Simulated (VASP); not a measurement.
# Nb2AlC (P6_3/mmc) in VASP: single point with r2SCAN

Aim: the single point of Nb2AlC with r2SCAN.

Program: VASP 6.6.1. These are calculated values, not measurements. Logs are shortened: lines on timing, memory, paths and dates and some standing lists are left out, and cuts for length are marked.

### 1 The cell of the first run

Symmetry: P6_3/mmc, No. 194, hexagonal system. Conventional cell: a = 3.111 Å, b = 3.111 Å, c = 13.919 Å, α = 90.00°, β = 90.00°, γ = 120.00°. Within 4.0 Å of Al (site symmetry -6m2) lie 6 Nb at 2.87 Å and 6 Al at 3.11 Å and 6 C at 3.92 Å. Within 2.9 Å of Nb (site symmetry 3m) lie 3 C at 2.18 Å and 3 Al at 2.87 Å. Within 2.9 Å of C (site symmetry -3m) lie 6 Nb at 2.18 Å.

### 2 Single point, r2SCAN

File POSCAR:

```
Nb2AlC
1.0
    3.1113219128      0.0000000000      0.0000000000
   -1.5556609564      2.6944838158      0.0000000000
    0.0000000000      0.0000000000     13.9193378744
Al Nb C
2 4 2
Direct
    0.3333333333      0.6666666667      0.7500000000
    0.6666666667      0.3333333333      0.2500000000
    0.3333333333      0.6666666667      0.0891193972
    0.6666666667      0.3333333333      0.5891193972
    0.6666666667      0.3333333333      0.9108806028
    0.3333333333      0.6666666667      0.4108806028
    0.0000000000      0.0000000000      0.0000000000
    0.0000000000      0.0000000000      0.5000000000
```

File INCAR.step1:

```
SYSTEM = Nb2AlC
ALGO = Normal
EDIFF = 1E-4
ENCUT = 520
GGA = PE
ISMEAR = 0
LASPH = .TRUE.
LCHARG = .FALSE.
LREAL = .FALSE.
LWAVE = .TRUE.
NBANDS = 43
NELM = 100
PREC = Accurate
SIGMA = 0.2
```

File INCAR.step2:

```
SYSTEM = Nb2AlC
ALGO = Normal
EDIFF = 1E-6
ENCUT = 520
ISIF = 2
ISMEAR = 0
ISTART = 1
LASPH = .TRUE.
LCHARG = .FALSE.
LMIXTAU = .TRUE.
LREAL = .FALSE.
LWAVE = .FALSE.
METAGGA = R2SCAN
NBANDS = 43
NELM = 100
PREC = Accurate
SIGMA = 0.2
```

File KPOINTS:

```
k-points
0
G
  8 8 2
  0 0 0
```

Potentials or basis: VASP PAW PBE potentials, release 64 (Al, Nb_sv, C).

On the command line:

```sh
$ cat potpaw_PBE.64/Al/POTCAR potpaw_PBE.64/Nb_sv/POTCAR potpaw_PBE.64/C/POTCAR > POTCAR
$ cp INCAR.step1 INCAR
$ mpirun -np 1 vasp_std > vasp.out
$ cp INCAR.step2 INCAR
$ mpirun -np 1 vasp_std > vasp.out
```

OUTCAR:

```text
SYSTEM = Nb2AlC
   EDIFF = 1E-6
   ENCUT = 520
   ISIF = 2
   ISMEAR = 0
   ISTART = 1
   LASPH = .TRUE.
   LREAL = .FALSE.
   METAGGA = R2SCAN
   NELM = 100
   PREC = Accurate

 ion  position               nearest neighbor table
   1  0.333  0.667  0.750-   4 2.87   5 2.87   4 2.87   5 2.87   4 2.87   5 2.87
   2  0.667  0.333  0.250-   3 2.87   6 2.87   3 2.87   6 2.87   3 2.87   6 2.87
   3  0.333  0.667  0.089-   7 2.18   7 2.18   7 2.18   2 2.87   2 2.87   2 2.87
   4  0.667  0.333  0.589-   8 2.18   8 2.18   8 2.18   1 2.87   1 2.87   1 2.87
   5  0.667  0.333  0.911-   7 2.18   7 2.18   7 2.18   1 2.87   1 2.87   1 2.87
   6  0.333  0.667  0.411-   8 2.18   8 2.18   8 2.18   2 2.87   2 2.87   2 2.87
   7  0.000  0.000  0.000-   3 2.18   5 2.18   3 2.18   5 2.18   5 2.18   3 2.18
   8  0.000  0.000  0.500-   4 2.18   6 2.18   6 2.18   4 2.18   4 2.18   6 2.18

  LATTYP: Found a hexagonal cell.
 ALAT       =     3.1113219128
 C/A-ratio  =     4.4737697559

  Lattice vectors:

 A1 = (   3.1113219128,   0.0000000000,   0.0000000000)
 A2 = (  -1.5556609564,   2.6944838158,   0.0000000000)
 A3 = (   0.0000000000,   0.0000000000,  13.9193378744)

Analysis of symmetry for initial positions (statically):
=====================================================================
 Subroutine PRICEL returns:
 Original cell was already a primitive cell.

 Routine SETGRP: Setting up the symmetry group for a
 hexagonal supercell.

 Subroutine GETGRP returns: Found 24 space group operations
 (whereof 12 operations were pure point group operations)
 out of a pool of 24 trial point group operations.

The static configuration has the point symmetry D_3d.
 The point group associated with its full space group is D_6h.

Analysis of symmetry for dynamics (positions and initial velocities):
=====================================================================
 Subroutine PRICEL returns:
 Original cell was already a primitive cell.

 Routine SETGRP: Setting up the symmetry group for a
 hexagonal supercell.

 Subroutine GETGRP returns: Found 24 space group operations
 (whereof 12 operations were pure point group operations)
 out of a pool of 24 trial point group operations.

The dynamic configuration has the point symmetry D_3d.
[... 108 lines left out ...]
   LREAL  =      F    real-space projection
   EDIFFG = 0.1E-04   stopping-criterion for IOM
   NSW    =      0    number of steps for IOM
   IBRION =     -1    ionic relax: 0-MD 1-quasi-New 2-CG
   NFREE  =      0    steps in history (QN), initial steepest desc. (CG)
   ISIF   =      2    stress and relaxation
   ISYM   =      2    0-nonsym 1-usesym 2-fastsym
   POTIM  = 0.5000    time-step for ionic-motion
   TEBEG  =    0.0;   TEEND  =   0.0 temperature during run
   PSTRESS=    0.0 pullay stress
   NELECT =      66.0000    total number of electrons
   NUPDOWN=      -1.0000    fix difference up-down
   EMIN   =  10.00;   EMAX   =-10.00  energy-range for DOS
   EFERMI =   0.00;   METHOD = LEGACY
   ISMEAR =     0;   SIGMA  =   0.20  broadening in eV -4-tet -1-fermi 0-gaus
   EFERMI_NEDOS =   21; number of points for ismear=-14 and -15
   IALGO  =     38    algorithm
   IMIX   =      4    mixing-type and parameters
     AMIX     =   0.40;   BMIX     =  1.00
     AMIX_MAG =   1.60;   BMIX_MAG =  1.00
  volume/ion in A,a.u.               =      14.59        98.43
  Fermi-wavevector in a.u.,A,eV,Ry     =   1.353868  2.558440 24.938929  1.832960
  Thomas-Fermi vector in A             =   2.481088
   LORBIT       =      0    0 simple, 1 ext, 2 COOP (PROOUT), +10 PAW based schemes
   METAGGA = R2SCAN    functional components
   LHFCALC =     F    Hartree Fock is set to
   AEXX    =    0.0000 exact exchange contribution
   IVDW    =     0    specifies the selected vdW correction
   LEPSILON=     F    determine dielectric tensor
   LRPA    =     F    only Hartree local field effects (RPA)
 non-spin polarized calculation
 Gauss-broadening in eV      SIGMA  =   0.20
  energy-cutoff  :      520.00
  volume of cell :      116.69
 maximum number of plane-waves:      3172
 NGX is ok and might be reduce to    24
   NGX = 11   NGY = 11   NGZ = 51

 number of electron      66.0000002 magnetization

 Free energy of the ion-electron system (eV)
  ---------------------------------------------------
  ext. energy  EPLUGINS =         0.00000000
  ---------------------------------------------------
  free energy    TOTEN  =      -137.52951131 eV

  energy without entropy =     -137.44585407  energy(sigma->0) =     -137.48768269

 E-fermi :  10.3980     XC(G=0): -12.8636

 val. band max:       10.2941092368   @ k =   0.3750   0.1250   0.0000
 cond. band min:      10.4592443707   @ k =   0.1250  -0.0000   0.0000
 fundamental gap:      0.1651351338
 Fermi energy:        10.3980485068

 k-point     1 :       0.0000    0.0000    0.0000
  band No.  band energies     occupation
      1     -46.6241      2.00000
      2     -46.6239      2.00000
      3     -46.5376      2.00000
      4     -46.5374      2.00000
      5     -22.3879      2.00000
      6     -22.3800      2.00000
[... 909 lines left out ...]
     42      13.4401      0.00000
     43      14.3403      0.00000

------------------------ aborting loop because EDIFF is reached ----------------------------------------

  FORCE on cell =-STRESS in cart. coord.  units (eV):
  Direction    XX          YY          ZZ          XY          YZ          ZX
  --------------------------------------------------------------------------------------
  -------------------------------------------------------------------------------------
  Total       -0.1689390     -0.1689390     -0.2064977      0.0000000      0.0000000      0.0000000
  in kB       -2.3195380     -2.3195380     -2.8352194      0.0000000      0.0000000      0.0000000
  external PRESSURE =      -2.4914318 kB  Pullay stress =       0.0000000 kB

 VOLUME and BASIS-vectors are now :
 -----------------------------------------------------------------------------
  energy-cutoff  :      520.00
  volume of cell :      116.69
      direct lattice vectors                 reciprocal lattice vectors
     3.111321913  0.000000000  0.000000000     0.321406794  0.185564299  0.000000000
    -1.555660956  2.694483816  0.000000000     0.000000000  0.371128598  0.000000000
     0.000000000  0.000000000 13.919337874     0.000000000  0.000000000  0.071842498

 POSITION                                       TOTAL-FORCE (eV/Angst)
 -----------------------------------------------------------------------------------
     -0.00000      1.79632     10.43950        -0.000000      0.000000      0.000000
      1.55566      0.89816      3.47983         0.000000      0.000000      0.000000
     -0.00000      1.79632      1.24048         0.000000     -0.000000      0.008164
      1.55566      0.89816      8.20015         0.000000      0.000000      0.008164
      1.55566      0.89816     12.67885         0.000000      0.000000     -0.008164
     -0.00000      1.79632      5.71919         0.000000     -0.000000     -0.008164
      0.00000      0.00000      0.00000         0.000000      0.000000      0.000000
      0.00000      0.00000      6.95967         0.000000      0.000000      0.000000
 -----------------------------------------------------------------------------------
    total drift:                               -0.000000      0.000000     -0.000000

  FREE ENERGIE OF THE ION-ELECTRON SYSTEM (eV)
  ---------------------------------------------------
  free  energy   TOTEN  =      -137.5295113112 eV

  energy  without entropy=     -137.4458540672  energy(sigma->0) =     -137.48768269
```

Run time: 4.3 min. Hardware: 1 thread of Intel Xeon Platinum 8488C (Sapphire Rapids), shared host; peak memory 0.3 GiB.

Results:

- Free energy: -137.5295 eV
- Pressure: -0.2 GPa
- Largest force: 0.008 eV/Å
- Band gap on the k mesh: zero (bands 33 and 34 overlap by 2.49 eV)

Forces in eV/Å, atoms in the order of the input:
```
Al   0.000  0.000  0.000
Al   0.000  0.000  0.000
Nb   0.000  0.000  0.008
Nb   0.000  0.000  0.008
Nb   0.000  0.000 -0.008
Nb   0.000  0.000 -0.008
C    0.000  0.000  0.000
C    0.000  0.000  0.000
```

Levels at points of the mesh, in eV from the Fermi level:
| k point | band 31 | band 32 | band 33 | band 34 | band 35 | band 36 |
| --- | --- | --- | --- | --- | --- | --- |
| (0.00, 0.00, 0.00) | -0.28 | -0.28 | -0.25 | -0.25 | 1.08 | 1.08 |
| (0.50, 0.00, 0.00) | -1.61 | -1.49 | 1.12 | 1.52 | 1.77 | 1.88 |
| (0.00, 0.00, 0.50) | -0.26 | -0.26 | -0.26 | -0.26 | 1.13 | 1.13 |
| (0.50, 0.00, 0.50) | -1.55 | -1.55 | 1.57 | 1.57 | 1.73 | 1.73 |

Caveat: the PAW data sets were made with another functional, which shifts forces and pressure a little.
